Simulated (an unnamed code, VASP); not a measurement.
# GaP in two plane-wave programs

One calculation is typed for both programs; each brings its own data sets. How far apart do they land? The cell is taken from a series of runs on this material, whose earlier steps may have relaxed, scaled, displaced or heated it; both programs get it as it stands.

Main program and level: unnamed code; plane waves, with VASP 6.6.1 beside it; PBE.

### 1. The structure

It takes space group Imm2 (No. 44, orthorhombic). Conventional cell: a = 3.816 Å, b = 3.896 Å, c = 5.552 Å, α = 90.00°, β = 90.00°, γ = 90.00°. Nearest to P lie 4 Ga at 2.37 to 2.38 Å. Nearest to Ga lie 4 P at 2.37 to 2.38 Å. Farther neighbours are not listed.

### 2. The unnamed code: zone-centre phonons, PBE, pair 1

The unnamed code runs on its PAW soft_1 files.

Second derivatives magnify differences that forces hide, and they need a tight electronic threshold.

Contents of input.yaml:

```yaml
crystal:
  lattice:
    - [-0.0282050002, 2.726399737, 2.7758274099]
    - [2.726399737, -0.0282050002, 2.7758274099]
    - [2.6981947368, 2.6981947368, 0.0]
  atoms:
    - { symbol: P, position: [0.7486228506, 0.7486228506, 0.7513771494] }
    - { symbol: Ga, position: [0.0013771494, 0.0013771494, -0.0013771494] }
kpoints:
  mp_grid: { grid: [12, 12, 12] }
hamiltonian:
  xc: pbe
  pseudopotentials: { kind: paw, paw: { folder: soft_1 } }
scf:
  occupations: { method: fixed }
output:
  eigenvalues: true
phonons:
  method: dfpt
```

Started as:

```sh
$ dft run input.yaml --threads 4 --pin off --max-ram 10240MiB --backend cpu --events-out ev --progress --plain --runs-dir out
```

Numbers of over 12 decimals in the logs are rounded to 6 here.

The log of the run:

```text
zone centre: on kpoints.mp_grid the ground state, and the responses unless they are solved on pairs of k-points, stand on 476 of the mesh's 1728 k-points, reduced under 2 symmetry operations, with k and −k counted as one. Each operation leaves every solved displacement unchanged or reverses it
Engine: dft, aarch64-unknown-linux-gnu
Pseudopotentials: kind: paw
Pseudopotential: P, paw, valence charge 5, recommended cutoff 420 eV (normal), soft_1/P.paw
Pseudopotential: Ga, paw, valence charge 13, recommended cutoff 420 eV (normal), soft_1/Ga.paw
Functional definition: PBE
  parameter kappa = 0.804
  parameter beta = 0.066725
  exchange = pbe_x(kappa = kappa, mu = beta*pi^2/3)
  correlation = pbe_c(beta = beta)
Crystal: 2 atoms, lattice volume = 41.262 Å³
Basis set: ecut = 420 eV, 837 PW (Γ), exchange–correlation on 54×54×54 points (8 copies of the dense FFT grid, shifted against one another)
Bands: 13, of which v1, the nominal top of the filled ones, is band 9 counted from 1 (8 counted from 0)
Symmetry: 4 space group operations
k-points: 476 of 1728 (irreducible under 2 space group operations, time reversal used)
Non-local potential: P, projectors of the file, l = 0: 2, l = 1: 2, l = 2: 1
Non-local potential: Ga, projectors of the file, l = 0: 2, l = 1: 2, l = 2: 3, l = 3: 1
PAW form: soft (Blöchl's): semilocal exchange-correlation on the pseudo side does not see the compensation charge
PAW one-centre angular grid: P, 110 points (default); XC on 64 Gauss nodes
PAW one-centre angular grid: Ga, 590 points (default); XC on 64 Gauss nodes
Initial density: superposition of atomic densities (chi_scale 0.1, normalization cell, long waves kept (reshape's long-wave potential 0.00 eV rms))
Initial wavefunctions: pseudopotential atomic-orbital guess
Functional: x = pbe(κ = 0.804, μ = 0.219515), c = pbe(β = 0.066725)
SCF iter   1: F=—  HF=-4539.700712 eV  |F-HF|=—  |Δ(HF+E_count)|=         —  Δρ=4.57e-2  dr2=6.89e-1  ethr=3.10e-3  ⟨swp⟩=5.0  Hψ=33356  notcnv=0  defer=923
preconditioner: auto → none  [insulator: Δε(μ)=1.682 eV  Ē_g=15.257 eV  n_scr=14 (ndim 8)  ℏωp=24.5 eV  f_vac=0.000  ε∞_Penn≈3.6]
SCF iter   2: F=—  HF=-4539.564882 eV  |F-HF|=—  |Δ(HF+E_count)|=   1.36e-1  Δρ=2.14e-2  dr2=1.02e-1  ethr=3.10e-3  ⟨swp⟩=2.1  Hψ=11431  notcnv=0  defer=889
SCF iter   3: F=—  HF=-4539.561488 eV  |F-HF|=—  |Δ(HF+E_count)|=   3.39e-3  Δρ=5.64e-3  dr2=1.27e-2  ethr=5.65e-4  ⟨swp⟩=3.0  Hψ=11440  notcnv=0  defer=936
SCF iter   4: F=—  HF=-4539.558191 eV  |F-HF|=—  |Δ(HF+E_count)|=   3.30e-3  Δρ=2.14e-3  dr2=7.73e-4  ethr=7.07e-5  ⟨swp⟩=2.3  Hψ=11594  notcnv=0  defer=946
SCF iter   5: F=—  HF=-4539.557797 eV  |F-HF|=—  |Δ(HF+E_count)|=   3.94e-4  Δρ=4.42e-4  dr2=3.29e-5  ethr=4.29e-6  ⟨swp⟩=2.0  Hψ=11425  notcnv=0  defer=952
SCF iter   6: F=—  HF=-4539.557816 eV  |F-HF|=—  |Δ(HF+E_count)|=   1.90e-5  Δρ=3.94e-5  dr2=3.29e-7  ethr=1.83e-7  ⟨swp⟩=2.6  Hψ=9566  notcnv=0  defer=562
SCF iter   7: F=—  HF=-4539.557816 eV  |F-HF|=—  |Δ(HF+E_count)|=   4.56e-7  Δρ=6.38e-6  dr2=1.59e-8  ethr=1.83e-9  ⟨swp⟩=2.0  Hψ=10472  notcnv=0  defer=133
SCF iter   8: F=—  HF=-4539.557816 eV  |F-HF|=—  |Δ(HF+E_count)|=   2.06e-8  Δρ=1.66e-6  dr2=1.02e-9  ethr=8.86e-11  ⟨swp⟩=2.0  Hψ=8092  notcnv=0  defer=133
SCF iter   9: F=-4539.557816 eV  HF=-4539.557816 eV  |F-HF|=0.00e0  |Δ(HF+E_count)|=   2.31e-9  Δρ=1.90e-7  dr2=8.22e-12  ethr=1.00e-12  ⟨swp⟩=9.9  Hψ=46086  notcnv=0
SCF 1 converged in 9 iterations: F = -4539.557816 eV  dr2 = 8.22e-12
  greatest PAW one-centre occupation: 0.994 electrons in one spin orbital (limit 2), on the Ga atom at site 1 (counted from 0), in its partial waves of l = 2
DFPT response loops at Γ: preconditioner auto → none (the input reference at scf.mixing.eps_inf says where Resta's filter doesn't serve); β = 0.50; Broyden in place of MSR1
SCF converged after 9 iterations
Free energy (F): -4539.557816 eV
Harris-Foulkes:  -4539.557816 eV  (|F-HF|=0.00e0)
Internal energy: -4539.557816 eV  (E = F + TS)
E sigma→0 (E₀):  -4539.557816 eV
Fermi energy:    6.948948 eV
--- Per-component energies (eV) ---
  E_band       = -61.934953
  E_kinetic    = 180.234523
  E_local      = -1688.444680  (includes V_loc(G=0)·N_el)
  E_nonlocal   = -60.189768
  E_hartree    = 1019.475177
  E_xc         = -136.080594
  E_vxc        = -116.815388  (∫ρ·V_xc dr)
  E_paw        = -2550.210137  (= ΣΔE_a)
  E_vpaw       = -415.669889  (= ΣTr[D̂ρ^β])
  E_aug_tail   = -0.000212  (compensation charges beyond the density's cutoff)
  E_ewald      = -1304.342126
  E_smearing   = -0.000000  (= −TS)
  E_closure    = 0.000000  (closes the sum)
  Σ components = -4539.557816   (vs F -4539.557816, Δ=0.00e0)
--- Band table (eV; the first three rows and the last of 476) ---
  k-point 0: bands = [... 5 lower, -5.5157, 6.7601, 6.7881, 6.9489, 8.4865, 10.5944, 10.7702, 10.8364]
  k-point 1: bands = [... 5 lower, -5.4257, 5.9809, 6.6836, 6.7162, 8.9681, 10.7669, 10.9157, 11.0419]
  k-point 2: bands = [... 5 lower, -5.1619, 4.5248, 6.4373, 6.4381, 9.0876, 11.1617, 11.2717, 11.8980]
  k-point 475: bands = [... 5 lower, -2.6907, 0.0942, 4.1770, 4.4246, 8.5100, 8.8908, 17.2416, 17.3231]
--- Phonons (Γ-DFPT): 4 representative perturbations + reference, on 476 of 1728 k-points (Σ response iterations 12) ---
  k mesh reduced under 2 symmetry operations, with k and −k counted as one. Each operation leaves every solved displacement unchanged or reverses it
  ASR residual: 1.851e-4 → 0.000e0 eV/Å²; symmetrization residual: 2.018e-6 eV/Å²
  ASR residual per site (eV/Å²): 8.79e-5 1.85e-4
  Γ frequencies (cm⁻¹): 0.00 0.00 0.00 345.50 349.80 352.34
  non-analytic LO–TO correction: not included (Born effective charges unavailable; polar crystals: no LO–TO splitting at Γ)
```

The job ended after 30 s (4 threads of Arm Neoverse V1, shared host; peak memory 0.98 GiB).

Reading the cycles: dr2 is the Hartree energy of the density residual (eV), the measure of convergence; HF is the Harris–Foulkes estimate of the energy, which meets the free energy F at convergence.

### 3. VASP: zone-centre phonons, PBE, pair 1

The same cell, functional and mesh now go to VASP, with its own data sets.

Lines of VASP's logs that name or quote its potential files are left out.

Contents of INCAR:

```
SYSTEM = GaP
PREC = Accurate
ENCUT = 500
EDIFF = 1E-08
NELM = 120
ISMEAR = 0
SIGMA = 0.01
LREAL = .FALSE.
ALGO = Normal
GGA = PE
NBANDS = 15
LORBIT = 11
LWAVE = .FALSE.
LCHARG = .FALSE.
ISIF = 2
IBRION = 8
LASPH = .TRUE.
GGA_COMPAT = .FALSE.
EFERMI = MIDGAP
KPAR = 2
```

Contents of POSCAR:

```
GaP
1.0
   -0.0282050002      2.7263997370      2.7758274099
    2.7263997370     -0.0282050002      2.7758274099
    2.6981947368      2.6981947368      0.0000000000
P Ga
1 1
Direct
    0.7486228506      0.7486228506      0.7513771494
    0.0013771494      0.0013771494      0.9986228506
```

Contents of KPOINTS:

```
Automatic mesh
0
Gamma
12 12 12
0 0 0
```

Potentials, in the order of the species: P and Ga_d (PBE family, release 64).

Started as:

```sh
$ mpirun -np 2 vasp_std
```

The log of the run:

```text
[banner, memory and clock lines left out]
running    2 mpi-ranks, on    1 nodes
 distrk:  each k-point on    1 cores,    2 groups
 distr:  one band on    1 cores,    1 groups

 POSCAR found type information on POSCAR P Ga
 POSCAR found :  2 types and       2 ions
 LDA part: xc-table for (Slater+PW92), standard interpolation
 POSCAR, INCAR and KPOINTS ok, starting setup
 FFT: planning ... GRIDC
 FFT: planning ... GRID_SOFT
 FFT: planning ... GRID
 WAVECAR not read
 entering main loop
       N       E                     dE             d eps       ncg     rms          rms(c)
DAV:   1     0.791724999895E+02    0.79172E+02   -0.89185E+03  8615   0.167E+03
DAV:   2    -0.330496200897E+01   -0.82477E+02   -0.79032E+02  9674   0.310E+02
DAV:   3    -0.928324344415E+01   -0.59783E+01   -0.59575E+01 10584   0.676E+01
DAV:   4    -0.938263861834E+01   -0.99395E-01   -0.99372E-01 10431   0.947E+00
DAV:   5    -0.938460071345E+01   -0.19621E-02   -0.19620E-02 11074   0.114E+00    0.416E+00
DAV:   6    -0.914553150947E+01    0.23907E+00   -0.39967E-01 12985   0.109E+01    0.274E+00
DAV:   7    -0.911993361237E+01    0.25598E-01   -0.95557E-02 11029   0.213E+00    0.110E+00
DAV:   8    -0.912025365687E+01   -0.32004E-03   -0.13541E-02 10523   0.148E+00    0.176E-01
DAV:   9    -0.912065055994E+01   -0.39690E-03   -0.13918E-03 10736   0.552E-01    0.860E-02
DAV:  10    -0.912071925458E+01   -0.68695E-04   -0.11442E-04 13248   0.112E-01    0.417E-02
DAV:  11    -0.912079130108E+01   -0.72047E-04   -0.99732E-05  9688   0.874E-02    0.506E-03
DAV:  12    -0.912079095748E+01    0.34361E-06   -0.33960E-06 11008   0.256E-02    0.277E-03
DAV:  13    -0.912079131857E+01   -0.36109E-06   -0.97018E-07 10367   0.804E-03    0.172E-03
DAV:  14    -0.912079129423E+01    0.24338E-07   -0.42633E-08 10892   0.235E-03    0.117E-03
DAV:  15    -0.912079129604E+01   -0.18163E-08   -0.40598E-09  7938   0.462E-04
   1 F= -.91207913E+01 E0= -.91207913E+01  d E =0.000000E+00
 Linear response reoptimize wavefunctions to high precision
DAV:   1    -0.912079129874E+01   -0.26921E-08   -0.97990E-10  8239   0.331E-04
DAV:   2    -0.912079129875E+01   -0.10004E-10   -0.15505E-10  5803   0.112E-04
 Linear response DOF=           4
 Linear response progress:
  Degree of freedom:   1/  4
       N       E                     dE             d eps       ncg     rms          rms(c)
RMM:   1    -0.508024930631E-01   -0.50802E-01    0.79530E-03 60524   0.173E+00
RMM:   2    -0.472783968285E-01    0.35241E-02   -0.57310E-03 47661   0.508E-01    0.116E-01
RMM:   3    -0.473856629661E-01   -0.10727E-03   -0.43013E-04 52691   0.160E-01    0.580E-02
RMM:   4    -0.477485685327E-01   -0.36291E-03   -0.63136E-05 51723   0.611E-02    0.115E-02
RMM:   5    -0.477858119992E-01   -0.37243E-04   -0.76061E-06 55354   0.215E-02    0.711E-03
RMM:   6    -0.477683998148E-01    0.17412E-04   -0.15691E-06 51739   0.797E-03    0.392E-03
RMM:   7    -0.477676429183E-01    0.75690E-06   -0.26272E-07 54278   0.317E-03    0.415E-04
RMM:   8    -0.477655552002E-01    0.20877E-05   -0.33099E-08 53009   0.106E-03    0.167E-04
RMM:   9    -0.477650852698E-01    0.46993E-06   -0.91275E-09 54186   0.355E-04    0.337E-05
RMM:  10    -0.477651736273E-01   -0.88358E-07   -0.42225E-10 52899   0.119E-04    0.760E-06
RMM:  11    -0.477651936456E-01   -0.20018E-07   -0.11148E-09 53645   0.474E-05    0.589E-06
RMM:  12    -0.477651909329E-01    0.27127E-08    0.96890E-11 54016   0.195E-05    0.607E-07
 first order change of Fermi-energy   0.12509E-03
 force on displaced ion       1 direction 1 :  -9.536  -0.184  -0.000
 Linear response progress:
  Degree of freedom:   2/  4
       N       E                     dE             d eps       ncg     rms          rms(c)
RMM:   1    -0.508360181999E-01   -0.50836E-01    0.99027E-03 18962   0.176E+00
RMM:   2    -0.474242723923E-01    0.34117E-02   -0.58501E-03 15379   0.504E-01    0.118E-01
RMM:   3    -0.475461298239E-01   -0.12186E-03   -0.43132E-04 16802   0.159E-01    0.591E-02
RMM:   4    -0.479214005870E-01   -0.37527E-03   -0.65764E-05 16596   0.615E-02    0.117E-02
RMM:   5    -0.479596535996E-01   -0.38253E-04   -0.82429E-06 17693   0.219E-02    0.707E-03
RMM:   6    -0.479413940254E-01    0.18260E-04   -0.14375E-06 16517   0.799E-03    0.410E-03
RMM:   7    -0.479401426860E-01    0.12513E-05   -0.25777E-07 16884   0.328E-03    0.325E-04
RMM:   8    -0.479382532979E-01    0.18894E-05   -0.22939E-08 16759   0.120E-03    0.206E-04
RMM:   9    -0.479377685991E-01    0.48470E-06   -0.16978E-09 17513   0.421E-04    0.471E-05
RMM:  10    -0.479377502748E-01    0.18324E-07   -0.12967E-09 16207   0.156E-04    0.107E-05
RMM:  11    -0.479377307272E-01    0.19548E-07    0.89704E-10 17386   0.624E-05    0.945E-06
RMM:  12    -0.479377297870E-01    0.94015E-09    0.47886E-10 16956   0.260E-05    0.159E-06
 first order change of Fermi-energy  -0.90419E+00
 force on displaced ion       1 direction 3 :   0.000   0.000  -9.575
 Linear response progress:
  Degree of freedom:   3/  4
       N       E                     dE             d eps       ncg     rms          rms(c)
RMM:   1    -0.164071737161E+00   -0.16407E+00    0.85758E-02 32874   0.811E+00
RMM:   2    -0.162713044999E+00    0.13587E-02   -0.25952E-02 50985   0.140E+00    0.514E-02
RMM:   3    -0.163032765585E+00   -0.31972E-03   -0.35907E-03 53293   0.414E-01    0.385E-02
RMM:   4    -0.162840593956E+00    0.19217E-03   -0.13275E-03 55514   0.169E-01    0.128E-02
RMM:   5    -0.162822712864E+00    0.17881E-04   -0.48241E-05 56183   0.446E-02    0.516E-03
RMM:   6    -0.162832054788E+00   -0.93419E-05   -0.70485E-06 54025   0.167E-02    0.862E-04
RMM:   7    -0.162837222170E+00   -0.51674E-05   -0.25822E-06 55130   0.681E-03    0.156E-04
RMM:   8    -0.162836761494E+00    0.46068E-06   -0.62685E-07 55849   0.284E-03    0.492E-05
RMM:   9    -0.162836662432E+00    0.99061E-07   -0.34817E-07 54882   0.115E-03    0.171E-05
RMM:  10    -0.162836665418E+00   -0.29860E-08    0.64387E-08 56278   0.523E-04    0.952E-06
 first order change of Fermi-energy   0.25597E-05
 force on displaced ion       2 direction 1 :  -9.565  -0.197   0.000
 Linear response progress:
  Degree of freedom:   4/  4
       N       E                     dE             d eps       ncg     rms          rms(c)
RMM:   1    -0.164317410507E+00   -0.16432E+00    0.72684E-02 10595   0.800E+00
RMM:   2    -0.162840361566E+00    0.14770E-02   -0.25143E-02 16132   0.138E+00    0.521E-02
RMM:   3    -0.163159635338E+00   -0.31927E-03   -0.34514E-03 17006   0.409E-01    0.401E-02
RMM:   4    -0.162966054840E+00    0.19358E-03   -0.84334E-04 17591   0.154E-01    0.128E-02
RMM:   5    -0.162963076835E+00    0.29780E-05   -0.36052E-05 17883   0.424E-02    0.441E-03
RMM:   6    -0.162971175663E+00   -0.80988E-05   -0.35522E-06 17323   0.157E-02    0.931E-04
RMM:   7    -0.162977448252E+00   -0.62726E-05   -0.18064E-06 17479   0.647E-03    0.144E-04
RMM:   8    -0.162976888045E+00    0.56021E-06   -0.29580E-07 17673   0.266E-03    0.690E-05
RMM:   9    -0.162976298263E+00    0.58978E-06   -0.71138E-08 17359   0.113E-03    0.235E-05
RMM:  10    -0.162976297512E+00    0.75119E-09   -0.31715E-08 17757   0.499E-04    0.112E-05
 first order change of Fermi-energy   0.90498E+00
 force on displaced ion       2 direction 3 :   0.000   0.000  -9.586
 Linear response finished
```

OUTCAR, selected parts (step 3):

```text
ion  position               nearest neighbor table
   1  0.749  0.749  0.751-   2 2.37   2 2.37   2 2.38   2 2.38
   2  0.001  0.001  0.999-   1 2.37   1 2.37   1 2.38   1 2.38

  LATTYP: Found a body centered orthorhombic cell.
 ALAT       =     3.8158235907
 B/A-ratio  =     1.0209065712
 C/A-ratio  =     1.4549034272

 Subroutine GETGRP returns: Found  4 space group operations
 (whereof  4 operations were pure point group operations)

The static configuration has the point symmetry C_2v.

 Found    280 irreducible k-points:

   k-points           NKPTS =    280   k-points in BZ     NKDIM =    280   number of bands    NBANDS=     15

   dimension x,y,z NGX =    28 NGY =   28 NGZ =   28
   dimension x,y,z NGXF=    56 NGYF=   56 NGZF=   56

   ENCUT  =  500.0 eV  36.75 Ry    6.06 a.u.   7.09  7.09  6.96*2*pi/ulx,y,z

   NELECT =      18.0000    total number of electrons

 k-points in reciprocal lattice and weights: Automatic mesh
   0.00000000  0.00000000  0.00000000       0.001
   0.08333333  0.00000000  0.00000000       0.002
   0.16666667  0.00000000  0.00000000       0.002
   0.25000000  0.00000000  0.00000000       0.002
   0.33333333  0.00000000  0.00000000       0.002
   0.41666667  0.00000000  0.00000000       0.002
   0.50000000  0.00000000  0.00000000       0.001
   0.08333333  0.08333333  0.00000000       0.001
   0.16666667  0.08333333  0.00000000       0.002
[...]
0.25000000  0.25000000  0.50000000       0.001
  -0.25000000  0.25000000  0.50000000       0.001

 average (electrostatic) potential at core
       1 -83.5870       2 -65.5579

  Total        0.3421628      0.3421628     -0.0131576      0.3549623      0.0000000      0.0000000
  in kB       13.2858201     13.2858201     -0.5108958     13.7828114      0.0000000      0.0000000
  external PRESSURE =       8.6869148 kB  Pullay stress =       0.0000000 kB

  energy-cutoff  :      500.00
  volume of cell :       41.26
      direct lattice vectors                 reciprocal lattice vectors
    -0.028205000  2.726399737  2.775827410    -0.181514245  0.181514245  0.180126473
     2.726399737 -0.028205000  2.775827410     0.181514245 -0.181514245  0.180126473
     2.698194737  2.698194737  0.000000000     0.185309086  0.185309086 -0.180126473

 POSITION                                       TOTAL-FORCE (eV/Angst)
 -----------------------------------------------------------------------------------
      4.04729      4.04729      4.15610        -0.000000     -0.000000      0.001533
      2.69819      2.69819      0.00765         0.000000      0.000000     -0.001533
 -----------------------------------------------------------------------------------
    total drift:                                0.000001      0.000001      0.000173

 Eigenvectors and eigenvalues of the dynamical matrix
 ----------------------------------------------------

   1 f  =   10.531728 THz    66.172798 2PiTHz  351.300630 cm-1    43.555707 meV
             X         Y         Z           dx          dy          dz
      4.047292  4.047292  4.156096    -0.587993   -0.587993    0.000000
      2.698195  2.698195  0.007645     0.392764    0.392764   -0.000000

   2 f  =   10.447735 THz    65.645058 2PiTHz  348.498941 cm-1    43.208342 meV
             X         Y         Z           dx          dy          dz
      4.047292  4.047292  4.156096    -0.000000   -0.000000   -0.831959
      2.698195  2.698195  0.007645     0.000000    0.000000    0.554837

   3 f  =   10.326006 THz    64.880212 2PiTHz  344.438497 cm-1    42.704912 meV
             X         Y         Z           dx          dy          dz
      4.047292  4.047292  4.156096    -0.588234    0.588234    0.000000
      2.698195  2.698195  0.007645     0.392404   -0.392404   -0.000000

   4 f/i=    0.002811 THz     0.017661 2PiTHz    0.093757 cm-1     0.011624 meV
             X         Y         Z           dx          dy          dz
      4.047292  4.047292  4.156096     0.000000   -0.000000    0.554837
      2.698195  2.698195  0.007645     0.000000   -0.000000    0.831959

   5 f/i=    0.004090 THz     0.025696 2PiTHz    0.136414 cm-1     0.016913 meV
             X         Y         Z           dx          dy          dz
      4.047292  4.047292  4.156096    -0.392404    0.392404    0.000000
      2.698195  2.698195  0.007645    -0.588234    0.588234    0.000000

   6 f/i=    0.010622 THz     0.066742 2PiTHz    0.354322 cm-1     0.043930 meV
             X         Y         Z           dx          dy          dz
      4.047292  4.047292  4.156096     0.392764    0.392764    0.000000
      2.698195  2.698195  0.007645     0.587993    0.587993    0.000000

 ELASTIC MODULI CONTR FROM IONIC RELAXATION (kBar)
 Direction    XX          YY          ZZ          XY          YZ          ZX
 --------------------------------------------------------------------------------
 XX          -0.6794     -0.6794     -1.0273    -11.1829      0.0000      0.0000
 YY          -0.6794     -0.6794     -1.0273    -11.1829      0.0000      0.0000
 ZZ          -1.0273     -1.0273     -1.5533    -16.9088      0.0000      0.0000
 XY         -11.1829    -11.1829    -16.9088   -184.0652      0.0000      0.0000
 YZ           0.0000      0.0000      0.0000      0.0000   -188.0069    -21.9558
 ZX           0.0000      0.0000      0.0000      0.0000    -21.9558   -179.0826
 --------------------------------------------------------------------------------
```

### 4. Side by side

Known differences besides the potentials themselves: fixed occupations in the unnamed code, narrow Gaussian smearing in VASP; the cutoff is 420 eV in the unnamed code and 500 eV in VASP. Total energies have different zeros and are not compared.

Both answers:

| quantity | unnamed code | VASP | difference |
| --- | --- | --- | --- |
| optical mode 1 (cm⁻¹) | 345.5 | 344.4 | +0.31 % |
| optical mode 2 (cm⁻¹) | 349.8 | 348.5 | +0.37 % |
| optical mode 3 (cm⁻¹) | 352.3 | 351.3 | +0.30 % |

Modes are paired by rising frequency, not by their patterns, so a pair may set unlike modes beside each other; they are those without the splitting of longitudinal modes.

[end of part 1 of 2]

[Lines on the potential files, build, host, timing and source positions are cut from VASP's logs without a mark.]

[Logs are printed without paths, hosts, clocks, repeated set-up lines and the standing remarks that a program may print on its own settings, such as how far it seeks lower states.]

[Hosts, paths, dates, database ids (printed as entryN), source tags and the programs' standing remarks are cut or masked in the printed files.]

[VASP runs that did not converge can be left out without a line of their own.]
